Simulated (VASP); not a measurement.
# CaNi2 (Fd-3m) in VASP: further runs

CaNi2 is run at these levels: r2SCAN; tasks: single point.

Everything below comes from runs of VASP 6.6.1. Logs are shortened: lines on timing, memory, paths and dates and some standing lists are left out, and cuts for length are marked.

## 1. The cell of the first run

It takes space group Fd-3m (No. 227, cubic). The conventional cell has a = 7.185 Å, b = 7.185 Å, c = 7.185 Å, α = 90.00°, β = 90.00°, γ = 90.00°. Ca (site symmetry -43m) has 12 Ni at 2.98 Å and 4 Ca at 3.11 Å within 3.9 Å. Ni (site symmetry -3m) has 6 Ni at 2.54 Å and 6 Ca at 2.98 Å within 3.4 Å.

## 2. Single point, r2SCAN (volume scaled by 1.03)

File POSCAR:

```
CaNi2
1.0
    0.0000000000      3.5927342028      3.5927342028
    3.5927342028      0.0000000000      3.5927342028
    3.5927342028      3.5927342028      0.0000000000
Ca Ni
2 4
Direct
    0.0000000000      0.0000000000      0.0000000000
    0.2500000000      0.2500000000      0.2500000000
    0.6250000000      0.6250000000      0.6250000000
    0.1250000000      0.6250000000      0.6250000000
    0.6250000000      0.1250000000      0.6250000000
    0.6250000000      0.6250000000      0.1250000000
```

File INCAR.step1:

```
  PREC = Accurate
  ENCUT = 520
  ISMEAR = 0
  SIGMA = 0.1
  LREAL = F
  LASPH = T
  NELM = 80
  NBANDS = 39
  GGA = PE
  ALGO = Normal
  EDIFF = 1E-4
  LWAVE = T
  LCHARG = F
```

File INCAR.step2:

```
  PREC = Accurate
  ENCUT = 520
  EDIFF = 1E-6
  ISMEAR = 0
  SIGMA = 0.1
  LREAL = F
  LASPH = T
  NELM = 80
  ALGO = Normal
  ISIF = 2
  LWAVE = F
  LCHARG = T
  METAGGA = R2SCAN
  LMIXTAU = T
  LELF = T
  LVHAR = T
  NBANDS = 39
  ISTART = 1
```

File KPOINTS:

```
regular mesh
0
Gamma
  10 10 10
```

Potentials or basis: VASP PAW PBE potentials, release 64 (Ca_sv, Ni).

Command:

```sh
> cat potpaw_PBE.64/Ca_sv/POTCAR potpaw_PBE.64/Ni/POTCAR > POTCAR
> cp INCAR.step1 INCAR
> mpirun -np 1 vasp_std > vasp.out
> cp INCAR.step2 INCAR
> mpirun -np 1 vasp_std > vasp.out
```

OUTCAR:

```text
PREC = Accurate
   ENCUT = 520
   EDIFF = 1E-6
   ISMEAR = 0
   LREAL = F
   LASPH = T
   NELM = 80
   ISIF = 2
   METAGGA = R2SCAN
   ISTART = 1

 ion  position               nearest neighbor table
   1  0.000  0.000  0.000-   5 2.98   6 2.98   4 2.98   6 2.98   4 2.98   5 2.98   3 2.98   3 2.98
                             3 2.98   4 2.98   5 2.98   6 2.98   2 3.11   2 3.11   2 3.11   2 3.11
   2  0.250  0.250  0.250-   4 2.98   5 2.98   4 2.98   6 2.98   5 2.98   6 2.98   3 2.98   3 2.98
                             4 2.98   5 2.98   6 2.98   3 2.98   1 3.11   1 3.11   1 3.11   1 3.11
   3  0.625  0.625  0.625-   4 2.54   5 2.54   6 2.54   6 2.54   5 2.54   4 2.54   1 2.98   2 2.98
                             1 2.98   2 2.98   1 2.98   2 2.98
   4  0.125  0.625  0.625-   3 2.54   6 2.54   5 2.54   3 2.54   5 2.54   6 2.54   2 2.98   1 2.98
                             2 2.98   1 2.98   1 2.98   2 2.98
   5  0.625  0.125  0.625-   3 2.54   6 2.54   3 2.54   4 2.54   6 2.54   4 2.54   1 2.98   2 2.98
                             1 2.98   2 2.98   1 2.98   2 2.98
   6  0.625  0.625  0.125-   3 2.54   3 2.54   4 2.54   5 2.54   5 2.54   4 2.54   1 2.98   2 2.98
                             1 2.98   2 2.98   1 2.98   2 2.98

  LATTYP: Found a face centered cubic cell.
 ALAT       =     7.1854684056

  Lattice vectors:

 A1 = (   0.0000000000,   3.5927342028,   3.5927342028)
 A2 = (   3.5927342028,   0.0000000000,   3.5927342028)
 A3 = (   3.5927342028,   3.5927342028,   0.0000000000)

Analysis of symmetry for initial positions (statically):
=====================================================================
 Subroutine PRICEL returns:
 Original cell was already a primitive cell.

 Routine SETGRP: Setting up the symmetry group for a
 face centered cubic supercell.

 Subroutine GETGRP returns: Found 48 space group operations
 (whereof 24 operations were pure point group operations)
 out of a pool of 48 trial point group operations.

The static configuration has the point symmetry T_d .
 The point group associated with its full space group is O_h .

Analysis of symmetry for dynamics (positions and initial velocities):
=====================================================================
 Subroutine PRICEL returns:
 Original cell was already a primitive cell.

 Routine SETGRP: Setting up the symmetry group for a
 face centered cubic supercell.

 Subroutine GETGRP returns: Found 48 space group operations
 (whereof 24 operations were pure point group operations)
 out of a pool of 48 trial point group operations.

The dynamic configuration has the point symmetry T_d .
 The point group associated with its full space group is O_h .

 Subroutine INISYM returns: Found 48 space group operations
 (whereof 24 operations are pure point group operations),
 and found     1 'primitive' translations

[... 109 lines left out ...]
   ISYM   =      2    0-nonsym 1-usesym 2-fastsym
   POTIM  = 0.5000    time-step for ionic-motion
   TEBEG  =    0.0;   TEEND  =   0.0 temperature during run
   PSTRESS=    0.0 pullay stress
   NELECT =      60.0000    total number of electrons
   NUPDOWN=      -1.0000    fix difference up-down
   EMIN   =  10.00;   EMAX   =-10.00  energy-range for DOS
   EFERMI =   0.00;   METHOD = LEGACY
   ISMEAR =     0;   SIGMA  =   0.10  broadening in eV -4-tet -1-fermi 0-gaus
   EFERMI_NEDOS =   21; number of points for ismear=-14 and -15
   IALGO  =     38    algorithm
   IMIX   =      4    mixing-type and parameters
     AMIX     =   0.40;   BMIX     =  1.00
     AMIX_MAG =   1.60;   BMIX_MAG =  1.00
  volume/ion in A,a.u.               =      15.46       104.32
  Fermi-wavevector in a.u.,A,eV,Ry     =   1.415870  2.675607 27.275449  2.004689
  Thomas-Fermi vector in A             =   2.537264
   LORBIT       =      0    0 simple, 1 ext, 2 COOP (PROOUT), +10 PAW based schemes
   METAGGA = R2SCAN    functional components
   LHFCALC =     F    Hartree Fock is set to
   AEXX    =    0.0000 exact exchange contribution
   IVDW    =     0    specifies the selected vdW correction
   LEPSILON=     F    determine dielectric tensor
   LRPA    =     F    only Hartree local field effects (RPA)
 non-spin polarized calculation
 Gauss-broadening in eV      SIGMA  =   0.10
  energy-cutoff  :      520.00
  volume of cell :       92.75
 maximum number of plane-waves:      2533
 NGX is ok and might be reduce to    40
   NGX = 19   NGY = 19   NGZ = 19

 number of electron      59.9999964 magnetization

 Free energy of the ion-electron system (eV)
  ---------------------------------------------------
  ext. energy  EPLUGINS =         0.00000000
  ---------------------------------------------------
  free energy    TOTEN  =       -62.56989680 eV

  energy without entropy =      -62.53952571  energy(sigma->0) =      -62.55471126

 E-fermi :   6.3373     XC(G=0): -12.1469

 val. band max:        6.3018325741   @ k =  -0.3000   0.2000   0.0000
 cond. band min:       6.3403573701   @ k =   0.3000   0.1000   0.0000
 fundamental gap:      0.0385247960
 Fermi energy:         6.3372717938

 k-point     1 :       0.0000    0.0000    0.0000
  band No.  band energies     occupation
      1     -35.8441      2.00000
      2     -35.6917      2.00000
      3     -16.1597      2.00000
      4     -16.1597      2.00000
      5     -16.1597      2.00000
      6     -15.8456      2.00000
[... 997 lines left out ...]
     38      10.9962      0.00000
     39      11.3204      0.00000

 [... further k-points ...]
[... 5 lines left out ...]
  --------------------------------------------------------------------------------------
  -------------------------------------------------------------------------------------
  Total       -1.3572277     -1.3572277     -1.3572277      0.0000000     -0.0000000      0.0000000
  in kB      -23.4454206    -23.4454206    -23.4454206      0.0000000     -0.0000000      0.0000000
  external PRESSURE =     -23.4454206 kB  Pullay stress =       0.0000000 kB

 VOLUME and BASIS-vectors are now :
 -----------------------------------------------------------------------------
  energy-cutoff  :      520.00
  volume of cell :       92.75
      direct lattice vectors                 reciprocal lattice vectors
     0.000000000  3.592734203  3.592734203    -0.139169772  0.139169772  0.139169772
     3.592734203  0.000000000  3.592734203     0.139169772 -0.139169772  0.139169772
     3.592734203  3.592734203  0.000000000     0.139169772  0.139169772 -0.139169772

 POSITION                                       TOTAL-FORCE (eV/Angst)
 -----------------------------------------------------------------------------------
      0.00000      0.00000      0.00000        -0.000000     -0.000000      0.000000
      1.79637      1.79637      1.79637         0.000000      0.000000     -0.000000
      4.49092      4.49092      4.49092         0.000000     -0.000000      0.000000
      4.49092      2.69455      2.69455         0.000000     -0.000000      0.000000
      2.69455      4.49092      2.69455         0.000000     -0.000000      0.000000
      2.69455      2.69455      4.49092         0.000000     -0.000000      0.000000
 -----------------------------------------------------------------------------------
    total drift:                                0.000000      0.000000      0.000000

  FREE ENERGIE OF THE ION-ELECTRON SYSTEM (eV)
  ---------------------------------------------------
  free  energy   TOTEN  =       -62.5698967966 eV

  energy  without entropy=      -62.5395257135  energy(sigma->0) =      -62.55471126
```

OUTCAR.step1:

```text
PREC = Accurate
   ENCUT = 520
   ISMEAR = 0
   LREAL = F
[... 1253 lines left out ...]
      4.49092      4.49092      4.49092        -0.000000     -0.000000     -0.000000
      4.49092      2.69455      2.69455        -0.000000     -0.000000     -0.000000
      2.69455      4.49092      2.69455        -0.000000     -0.000000     -0.000000
      2.69455      2.69455      4.49092        -0.000000     -0.000000     -0.000000
 -----------------------------------------------------------------------------------
    total drift:                                0.000000      0.000000      0.000000

  FREE ENERGIE OF THE ION-ELECTRON SYSTEM (eV)
  ---------------------------------------------------
  free  energy   TOTEN  =       -26.9054828786 eV

  energy  without entropy=      -26.8733517840  energy(sigma->0) =      -26.88941733
```

Run time: 14 min. Hardware: 1 thread of Oxide Virtual Turin-like, shared host; peak memory 0.31 GiB.

What came out:

```
Free energy            : -62.5699 eV
Pressure               : -2.3 GPa
Band gap on the k mesh : zero (band 30 reaches 6.92 eV, above the bottom of band 31 at 6.19 eV)
```

Caveat: the PAW data sets were made with another functional, which shifts forces and pressure a little.

## 3. Single point, r2SCAN (volume scaled by 1.06)

Changes to POSCAR since step 2:

```diff
@@ -2,5 +2,5 @@
 1.0
-    0.0000000000      3.5927342028      3.5927342028
-    3.5927342028      0.0000000000      3.5927342028
-    3.5927342028      3.5927342028      0.0000000000
+    0.0000000000      3.6272818433      3.6272818433
+    3.6272818433      0.0000000000      3.6272818433
+    3.6272818433      3.6272818433      0.0000000000
 Ca Ni
```

File INCAR.step1:

```
  PREC = Accurate
  ENCUT = 520
  ISMEAR = 0
  SIGMA = 0.1
  LREAL = False
  LASPH = True
  NELM = 100
  NBANDS = 39
  GGA = PE
  ALGO = Normal
  EDIFF = 1E-4
  LWAVE = True
  LCHARG = False
```

File INCAR.step2:

```
  PREC = Accurate
  ENCUT = 520
  EDIFF = 1E-6
  ISMEAR = 0
  SIGMA = 0.1
  LREAL = False
  LASPH = True
  NELM = 100
  ALGO = Normal
  ISIF = 2
  LWAVE = False
  LCHARG = False
  METAGGA = R2SCAN
  LMIXTAU = True
  NBANDS = 39
  ISTART = 1
```

KPOINTS is that of step 2.

Potentials or basis: VASP PAW PBE potentials, release 64 (Ca_sv, Ni).

Command:

```sh
> cat potpaw_PBE.64/Ca_sv/POTCAR potpaw_PBE.64/Ni/POTCAR > POTCAR
> cp INCAR.step1 INCAR
> mpirun -np 1 vasp_std > vasp.out
> cp INCAR.step2 INCAR
> mpirun -np 1 vasp_std > vasp.out
```

OUTCAR:

```text
PREC = Accurate
   ENCUT = 520
   EDIFF = 1E-6
   ISMEAR = 0
   LREAL = False
   LASPH = True
   NELM = 100
   ISIF = 2
   METAGGA = R2SCAN
   ISTART = 1

 ion  position               nearest neighbor table
   1  0.000  0.000  0.000-   3 3.01   5 3.01   6 3.01   3 3.01   4 3.01   6 3.01   3 3.01   4 3.01
                             5 3.01   4 3.01   5 3.01   6 3.01   2 3.14   2 3.14   2 3.14   2 3.14
   2  0.250  0.250  0.250-   4 3.01   5 3.01   6 3.01   3 3.01   4 3.01   5 3.01   3 3.01   4 3.01
                             6 3.01   3 3.01   5 3.01   6 3.01   1 3.14   1 3.14   1 3.14   1 3.14
   3  0.625  0.625  0.625-   4 2.56   5 2.56   6 2.56   6 2.56   5 2.56   4 2.56   1 3.01   2 3.01
                             1 3.01   2 3.01   1 3.01   2 3.01
   4  0.125  0.625  0.625-   3 2.56   6 2.56   5 2.56   3 2.56   5 2.56   6 2.56   2 3.01   1 3.01
                             1 3.01   2 3.01   2 3.01   1 3.01
   5  0.625  0.125  0.625-   3 2.56   6 2.56   3 2.56   4 2.56   6 2.56   4 2.56   2 3.01   1 3.01
                             2 3.01   2 3.01   1 3.01   1 3.01
   6  0.625  0.625  0.125-   3 2.56   3 2.56   4 2.56   5 2.56   5 2.56   4 2.56   1 3.01   2 3.01
                             1 3.01   2 3.01   1 3.01   2 3.01

  LATTYP: Found a face centered cubic cell.
 ALAT       =     7.2545636866

  Lattice vectors:

[... 197 lines left out ...]
  band No.  band energies     occupation
      1     -36.1689      2.00000
      2     -36.0325      2.00000
      3     -16.4679      2.00000
      4     -16.4679      2.00000
      5     -16.4678      2.00000
      6     -16.1784      2.00000
[... 997 lines left out ...]
     38      10.6466      0.00000
     39      10.9841      0.00000

 [... further k-points ...]

------------------------ aborting loop because EDIFF is reached ----------------------------------------

  FORCE on cell =-STRESS in cart. coord.  units (eV):
  Direction    XX          YY          ZZ          XY          YZ          ZX
  --------------------------------------------------------------------------------------
  -------------------------------------------------------------------------------------
  Total       -2.8436277     -2.8436277     -2.8436277      0.0000000     -0.0000000      0.0000000
  in kB      -47.7319769    -47.7319769    -47.7319769      0.0000000     -0.0000000      0.0000000
  external PRESSURE =     -47.7319769 kB  Pullay stress =       0.0000000 kB

 VOLUME and BASIS-vectors are now :
 -----------------------------------------------------------------------------
  energy-cutoff  :      520.00
  volume of cell :       95.45
      direct lattice vectors                 reciprocal lattice vectors
     0.000000000  3.627281843  3.627281843    -0.137844265  0.137844265  0.137844265
     3.627281843  0.000000000  3.627281843     0.137844265 -0.137844265  0.137844265
     3.627281843  3.627281843  0.000000000     0.137844265  0.137844265 -0.137844265

 POSITION                                       TOTAL-FORCE (eV/Angst)
 -----------------------------------------------------------------------------------
      0.00000      0.00000      0.00000        -0.000000      0.000000     -0.000000
      1.81364      1.81364      1.81364         0.000000      0.000000      0.000000
      4.53410      4.53410      4.53410        -0.000000     -0.000000      0.000000
      4.53410      2.72046      2.72046        -0.000000     -0.000000      0.000000
      2.72046      4.53410      2.72046        -0.000000     -0.000000     -0.000000
      2.72046      2.72046      4.53410        -0.000000     -0.000000     -0.000000
 -----------------------------------------------------------------------------------
    total drift:                                0.000000      0.000000      0.000000

  FREE ENERGIE OF THE ION-ELECTRON SYSTEM (eV)
  ---------------------------------------------------
  free  energy   TOTEN  =       -62.5097130936 eV

  energy  without entropy=      -62.4782169582  energy(sigma->0) =      -62.49396503
```

OUTCAR.step1:

```text
PREC = Accurate
   ENCUT = 520
   ISMEAR = 0
   LREAL = False
   LASPH = True
[... 1252 lines left out ...]
      4.53410      4.53410      4.53410         0.000000     -0.000000     -0.000000
      4.53410      2.72046      2.72046         0.000000     -0.000000     -0.000000
      2.72046      4.53410      2.72046         0.000000     -0.000000     -0.000000
      2.72046      2.72046      4.53410         0.000000     -0.000000     -0.000000
 -----------------------------------------------------------------------------------
    total drift:                                0.000000      0.000000      0.000000

  FREE ENERGIE OF THE ION-ELECTRON SYSTEM (eV)
  ---------------------------------------------------
  free  energy   TOTEN  =       -26.8961515492 eV

  energy  without entropy=      -26.8629139587  energy(sigma->0) =      -26.87953275
```

Wall time 14 min (1 thread of Oxide Virtual Turin-like, shared host); peak memory 0.31 GiB.

Results:

```yaml
Free_energy: -62.5097 eV
Pressure: -4.8 GPa
Band_gap_on_the_k_mesh: zero (band 30 reaches 6.68 eV, above the bottom of band 31 at 5.92 eV)
```

Levels at points of the mesh, in eV from the Fermi level:
| k point | band 26 | band 27 | band 28 | band 29 | band 30 | band 31 | band 32 | band 33 | band 34 | band 35 |
| --- | --- | --- | --- | --- | --- | --- | --- | --- | --- | --- |
| (0.00, 0.00, 0.00) | -0.72 | 0.13 | 0.13 | 0.13 | 0.62 | 0.62 | 0.62 | 0.63 | 0.63 | 0.88 |
| (0.50, 0.00, 0.00) | -0.78 | -0.78 | -0.63 | -0.63 | 0.13 | 1.12 | 1.69 | 1.69 | 1.81 | 1.81 |
| (0.50, 0.50, 0.00) | -1.35 | -0.71 | -0.71 | -0.69 | -0.69 | 0.72 | 0.72 | 1.51 | 1.51 | 3.43 |

Caveat: the PAW data sets were made with another functional, which shifts forces and pressure a little. Spin polarisation is off, so any magnetic state and its effect on volume and gap are missing.
